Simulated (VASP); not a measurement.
# TiB4Mo (P6/mmm) in VASP: single point with PBEsol

Aim: the single point of TiB4Mo with PBEsol.

All numbers are computed with VASP 6.6.1; they aren't measurements. Logs are shortened: lines on timing, memory, paths and dates and some standing lists are left out, and cuts for length are marked.

## (1) The cell of the first run

Symmetry: P6/mmm, No. 191, hexagonal system. Conventional cell: a = 3.053 Å, b = 3.053 Å, c = 6.451 Å, α = 90.00°, β = 90.00°, γ = 120.00°. Ti (site symmetry 6/mmm) has 12 B at 2.36 Å and 6 Ti at 3.05 Å within 3.1 Å. Within 2.5 Å of B (site symmetry 3m) lie 3 B at 1.76 Å and 3 Ti at 2.36 Å and 3 Mo at 2.42 Å. Within 3.3 Å of Mo (site symmetry 6/mmm) lie 12 B at 2.42 Å and 6 Mo at 3.05 Å and 2 Ti at 3.23 Å.

## (2) Single point, PBEsol

INCAR reads:

```
ALGO = Normal
EDIFF = 1E-6
ENCUT = 500
GGA = PS
GGA_COMPAT = False
ISIF = 2
ISMEAR = -1
LASPH = True
LCHARG = False
LREAL = False
LWAVE = False
NBANDS = 28
NELM = 120
PREC = Accurate
SIGMA = 0.05
```

KPOINTS reads:

```
k-points
0
Gamma
  9 9 4
```

POSCAR reads:

```
TiB4Mo
1.0
    3.0531438900      0.0000000000      0.0000000000
   -1.5265719400      2.6441001700      0.0000000000
    0.0000000000      0.0000000000      6.4505920000
Ti B Mo
1 4 1
Direct
    0.0000000000      0.0000000000      0.5000000000
    0.3333333333      0.6666666667      0.7438020000
    0.3333333333      0.6666666667      0.2561980000
    0.6666666667      0.3333333333      0.7438020000
    0.6666666667      0.3333333333      0.2561980000
    0.0000000000      0.0000000000      0.0000000000
```

Potentials or basis: VASP PAW PBE potentials, release 64 (Ti_sv, B, Mo_sv).

The run is started by

```bash
$ cat potpaw_PBE.64/Ti_sv/POTCAR potpaw_PBE.64/B/POTCAR potpaw_PBE.64/Mo_sv/POTCAR > POTCAR
$ mpirun -np 1 vasp_std > vasp.out
```

OUTCAR:

```text
EDIFF = 1E-6
   ENCUT = 500
   GGA = PS
   ISIF = 2
   ISMEAR = -1
   LASPH = True
   LREAL = False
   NELM = 120
   PREC = Accurate

 ion  position               nearest neighbor table
   1  0.000  0.000  0.500-   2 2.36   3 2.36   4 2.36   5 2.36   2 2.36   3 2.36   4 2.36   5 2.36
                             4 2.36   5 2.36   2 2.36   3 2.36
   2  0.333  0.667  0.744-   4 1.76   4 1.76   4 1.76   1 2.36   1 2.36   1 2.36   6 2.42   6 2.42
                             6 2.42
   3  0.333  0.667  0.256-   5 1.76   5 1.76   5 1.76   1 2.36   1 2.36   1 2.36   6 2.42   6 2.42
                             6 2.42
   4  0.667  0.333  0.744-   2 1.76   2 1.76   2 1.76   1 2.36   1 2.36   1 2.36   6 2.42   6 2.42
                             6 2.42
   5  0.667  0.333  0.256-   3 1.76   3 1.76   3 1.76   1 2.36   1 2.36   1 2.36   6 2.42   6 2.42
                             6 2.42
   6  0.000  0.000  0.000-   2 2.42   3 2.42   4 2.42   5 2.42   2 2.42   3 2.42   4 2.42   5 2.42
                             4 2.42   5 2.42   2 2.42   3 2.42

  LATTYP: Found a hexagonal cell.
 ALAT       =     3.0531438900
 C/A-ratio  =     2.1127703876

  Lattice vectors:

 A1 = (   3.0531438900,   0.0000000000,   0.0000000000)
 A2 = (  -1.5265719400,   2.6441001700,   0.0000000000)
 A3 = (   0.0000000000,   0.0000000000,   6.4505920000)

Analysis of symmetry for initial positions (statically):
=====================================================================
 Subroutine PRICEL returns:
 Original cell was already a primitive cell.

 Routine SETGRP: Setting up the symmetry group for a
 hexagonal supercell.

 Subroutine GETGRP returns: Found 24 space group operations
 (whereof 24 operations were pure point group operations)
 out of a pool of 24 trial point group operations.

The static configuration has the point symmetry D_6h.

Analysis of symmetry for dynamics (positions and initial velocities):
=====================================================================
 Subroutine PRICEL returns:
 Original cell was already a primitive cell.

 Routine SETGRP: Setting up the symmetry group for a
 hexagonal supercell.

 Subroutine GETGRP returns: Found 24 space group operations
 (whereof 24 operations were pure point group operations)
 out of a pool of 24 trial point group operations.

The dynamic configuration has the point symmetry D_6h.

 Subroutine INISYM returns: Found 24 space group operations
 (whereof 24 operations are pure point group operations),
 and found     1 'primitive' translations

----------------------------------------------------------------------------------------

                                     Primitive cell

  volume of cell :      52.0745

  direct lattice vectors                    reciprocal lattice vectors
     3.053143890  0.000000000  0.000000000     0.327531239  0.189100248  0.000000000
    -1.526571940  2.644100170  0.000000000     0.000000000  0.378200498  0.000000000
     0.000000000  0.000000000  6.450592000     0.000000000  0.000000000  0.155024531

  length of vectors
     3.053143890  3.053143887  6.450592000     0.378200497  0.378200498  0.155024531

  position of ions in fractional coordinates (direct lattice)
     0.000000000  0.000000000  0.500000000
     0.333333333  0.666666667  0.743802000
     0.333333333  0.666666667  0.256198000
     0.666666667  0.333333333  0.743802000
     0.666666667  0.333333333  0.256198000
     0.000000000  0.000000000  0.000000000

  ion indices of the primitive-cell ions
   primitive index   ion index
                 1           1
                 2           2
                 3           3
                 4           4
                 5           5
                 6           6

----------------------------------------------------------------------------------------

 KPOINTS: k-points

Automatic generation of k-mesh.
 Grid dimensions read from file:
 generate k-points for:    9    9    4

 Generating k-lattice:

  Cartesian coordinates                     Fractional coordinates (reciprocal lattice)
     0.036392360  0.021011139  0.000000000     0.111111111  0.000000000  0.000000000
     0.000000000  0.042022278  0.000000000     0.000000000  0.111111111  0.000000000
     0.000000000  0.000000000  0.038756133     0.000000000  0.000000000  0.250000000

  Length of vectors
     0.042022277  0.042022278  0.038756133

  Shift w.r.t. Gamma in fractional coordinates (k-lattice)
     0.000000000  0.000000000  0.000000000

 Subroutine IBZKPT returns following result:
 ===========================================

 Found     36 irreducible k-points:

 Following reciprocal coordinates:
            Coordinates               Weight
  0.000000  0.000000  0.000000      1.000000
  0.111111  0.000000  0.000000      6.000000
  0.222222  0.000000  0.000000      6.000000
  0.333333  0.000000  0.000000      6.000000
  0.444444  0.000000  0.000000      6.000000
  0.111111  0.111111  0.000000      6.000000
[... 16 lines left out ...]
  0.333333  0.222222  0.250000     24.000000
  0.333333  0.333333  0.250000      4.000000
 [... further k-points ...]
   k-points           NKPTS =     36   k-points in BZ     NKDIM =     36   number of bands    NBANDS=     28
   number of dos      NEDOS =    301   number of ions     NIONS =      6
   total plane-waves  NPLWV =  27648
   dimension x,y,z NGX =    24 NGY =   24 NGZ =   48
   dimension x,y,z NGXF=    48 NGYF=   48 NGZF=   96
   ions per type =               1   4   1
   NGX,Y,Z   is equivalent  to a cutoff of  13.07, 13.07, 12.37 a.u.
   NGXF,Y,Z  is equivalent  to a cutoff of  26.14, 26.14, 24.74 a.u.
 SYSTEM =  unknown system
   PREC   = accura    normal or accurate (medium, high low for compatibility)
   ISTART =      0    job   : 0-new  1-cont  2-samecut
   ICHARG =      2    charge: 1-file 2-atom 10-const
   ISPIN  =      1    spin polarized calculation?
   LNONCOLLINEAR =      F non collinear calculations
   LSORBIT =      F    spin-orbit coupling
   LASPH  =      T    aspherical Exc in radial PAW
   ENCUT  =  500.0 eV  36.75 Ry    6.06 a.u.   5.57  5.57 11.76*2*pi/ulx,y,z
   NELM   =    120;   NELMIN=  2; NELMDL= -5     # of ELM steps
   EDIFF  = 0.1E-05   stopping-criterion for ELM
   LREAL  =      F    real-space projection
[... 7 lines left out ...]
   TEBEG  =    0.0;   TEEND  =   0.0 temperature during run
   PSTRESS=    0.0 pullay stress
   NELECT =      38.0000    total number of electrons
   NUPDOWN=      -1.0000    fix difference up-down
   EMIN   =  10.00;   EMAX   =-10.00  energy-range for DOS
   EFERMI =   0.00;   METHOD = LEGACY
   ISMEAR =    -1;   SIGMA  =   0.05  broadening in eV -4-tet -1-fermi 0-gaus
   EFERMI_NEDOS =   21; number of points for ismear=-14 and -15
   IALGO  =     38    algorithm
   IMIX   =      4    mixing-type and parameters
     AMIX     =   0.40;   BMIX     =  1.00
     AMIX_MAG =   1.60;   BMIX_MAG =  1.00
  volume/ion in A,a.u.               =       8.68        58.57
  Fermi-wavevector in a.u.,A,eV,Ry     =   1.473877  2.785223 29.556101  2.172312
  Thomas-Fermi vector in A             =   2.588716
   LORBIT       =      0    0 simple, 1 ext, 2 COOP (PROOUT), +10 PAW based schemes
   GGA     = PS    functional components
   LHFCALC =     F    Hartree Fock is set to
   AEXX    =    0.0000 exact exchange contribution
   IVDW    =     0    specifies the selected vdW correction
   LEPSILON=     F    determine dielectric tensor
   LRPA    =     F    only Hartree local field effects (RPA)
 non-spin polarized calculation
  energy-cutoff  :      500.00
  volume of cell :       52.07
 maximum number of plane-waves:      1368
 NGX is ok and might be reduce to    24
   NGX = 11   NGY = 11   NGZ = 23

 number of electron      37.9999999 magnetization

 Free energy of the ion-electron system (eV)
  ---------------------------------------------------
  ext. energy  EPLUGINS =         0.00000000
  ---------------------------------------------------
  free energy    TOTEN  =       -52.75192763 eV

  energy without entropy =      -52.73255901  energy(sigma->0) =      -52.74224332

 E-fermi :  11.3406     XC(G=0): -13.1764

 val. band max:       11.3157876568   @ k =   0.4444   0.1111   0.2500
 cond. band min:      11.3424491155   @ k =   0.0000   0.0000   0.5000
 fundamental gap:      0.0266614587
 Fermi energy:        11.3406064958

 k-point     1 :       0.0000    0.0000    0.0000
  band No.  band energies     occupation
      1     -50.4931      2.00000
      2     -45.6293      2.00000
      3     -24.8024      2.00000
      4     -24.3496      2.00000
      5     -24.3496      2.00000
      6     -22.2399      2.00000
[... 20 lines left out ...]
     27      16.1197      0.00000
     28      16.1197      0.00000

 k-point     2 :       0.1111    0.0000    0.0000
  band No.  band energies     occupation
      1     -50.4857      2.00000
      2     -45.6233      2.00000
      3     -24.7901      2.00000
      4     -24.4154      2.00000
      5     -24.3647      2.00000
      6     -22.2306      2.00000
[... 20 lines left out ...]
     27      16.8678      0.00000
     28      17.1033      0.00000

 k-point     3 :       0.2222    0.0000    0.0000
  band No.  band energies     occupation
      1     -50.4669      2.00000
      2     -45.6080      2.00000
      3     -24.7591      2.00000
      4     -24.5793      2.00000
      5     -24.4027      2.00000
      6     -22.2072      2.00000
[... 20 lines left out ...]
     27      17.5600      0.00000
     28      17.9507      0.00000

 k-point     4 :       0.3333    0.0000    0.0000
  band No.  band energies     occupation
      1     -50.4455      2.00000
      2     -45.5906      2.00000
      3     -24.7612      2.00000
      4     -24.7235      2.00000
      5     -24.4455      2.00000
      6     -22.1803      2.00000
[... 20 lines left out ...]
     27      17.4898      0.00000
     28      17.7469      0.00000

 k-point     5 :       0.4444    0.0000    0.0000
  band No.  band energies     occupation
      1     -50.4314      2.00000
      2     -45.5792      2.00000
      3     -24.8776      2.00000
      4     -24.7002      2.00000
      5     -24.4732      2.00000
      6     -22.1627      2.00000
[... 20 lines left out ...]
     27      16.2791      0.00000
     28      16.8832      0.00000

 k-point     6 :       0.1111    0.1111    0.0000
  band No.  band energies     occupation
      1     -50.4726      2.00000
      2     -45.6126      2.00000
      3     -24.7685      2.00000
      4     -24.5242      2.00000
      5     -24.3972      2.00000
      6     -22.2143      2.00000
[... 463 lines left out ...]
      5     -24.5182      2.00000
      6     -22.1609      2.00000
[... 20 lines left out ...]
     27      15.9255      0.00000
     28      17.3136      0.00000

 k-point    22 :       0.2222    0.2222    0.2500
  band No.  band energies     occupation
      1     -50.4360      2.00000
      2     -45.5830      2.00000
      3     -24.7698      2.00000
      4     -24.7060      2.00000
      5     -24.5375      2.00000
      6     -22.1714      2.00000
[... 20 lines left out ...]
     27      16.8995      0.00000
     28      17.3703      0.00000

 k-point    23 :       0.3333    0.2222    0.2500
  band No.  band energies     occupation
      1     -50.4252      2.00000
      2     -45.5742      2.00000
      3     -24.8105      2.00000
      4     -24.6882      2.00000
      5     -24.6091      2.00000
      6     -22.1578      2.00000
[... 20 lines left out ...]
     27      16.5640      0.00000
     28      17.5219      0.00000

 k-point    24 :       0.3333    0.3333    0.2500
  band No.  band energies     occupation
      1     -50.4215      2.00000
      2     -45.5712      2.00000
      3     -24.7299      2.00000
      4     -24.7299      2.00000
      5     -24.6820      2.00000
      6     -22.1531      2.00000
[... 20 lines left out ...]
     27      17.5893      0.00000
     28      17.6800      0.00000

 [... further k-points ...]
[... 5 lines left out ...]
  --------------------------------------------------------------------------------------
  -------------------------------------------------------------------------------------
  Total       -1.8970243     -1.8970243     -2.6198968     -0.0000000     -0.0000000     -0.0000000
  in kB      -58.3658374    -58.3658374    -80.6064907     -0.0000001     -0.0000000     -0.0000000
  external PRESSURE =     -65.7793885 kB  Pullay stress =       0.0000000 kB

 VOLUME and BASIS-vectors are now :
 -----------------------------------------------------------------------------
  energy-cutoff  :      500.00
  volume of cell :       52.07
      direct lattice vectors                 reciprocal lattice vectors
     3.053143890  0.000000000  0.000000000     0.327531239  0.189100248  0.000000000
    -1.526571940  2.644100170  0.000000000     0.000000000  0.378200498  0.000000000
     0.000000000  0.000000000  6.450592000     0.000000000  0.000000000  0.155024531

 POSITION                                       TOTAL-FORCE (eV/Angst)
 -----------------------------------------------------------------------------------
      0.00000      0.00000      3.22530        -0.000000      0.000000      0.000000
      0.00000      1.76273      4.79796        -0.000000      0.000000      0.048577
      0.00000      1.76273      1.65263        -0.000000      0.000000     -0.048577
      1.52657      0.88137      4.79796         0.000000     -0.000000      0.048577
      1.52657      0.88137      1.65263         0.000000     -0.000000     -0.048577
      0.00000      0.00000      0.00000        -0.000000      0.000000      0.000000
 -----------------------------------------------------------------------------------
    total drift:                               -0.000000      0.000000      0.000000

  FREE ENERGIE OF THE ION-ELECTRON SYSTEM (eV)
  ---------------------------------------------------
  free  energy   TOTEN  =       -52.7519276305 eV

  energy  without entropy=      -52.7325590105  energy(sigma->0) =      -52.74224332
```

Wall time 30 s (1 thread of Intel Xeon 8481C, shared host); peak memory 0.2 GiB.

Results:

```
Free energy            : -52.7519 eV
Pressure               : -6.6 GPa
Largest force          : 0.049 eV/Å
Band gap on the k mesh : zero (bands 19 and 20 overlap by 1.62 eV)
```

Forces in eV/Å, atoms in the order of the input:
```
Ti   0.000  0.000  0.000
B    0.000  0.000  0.049
B    0.000  0.000 -0.049
B    0.000  0.000  0.049
B    0.000  0.000 -0.049
Mo   0.000  0.000  0.000
```

Caveat: the cell stands under tension; the PAW data sets were made with another functional, which shifts forces and pressure a little.

The gap in the log of VASP goes by the Fermi energy; the results here count the filled bands.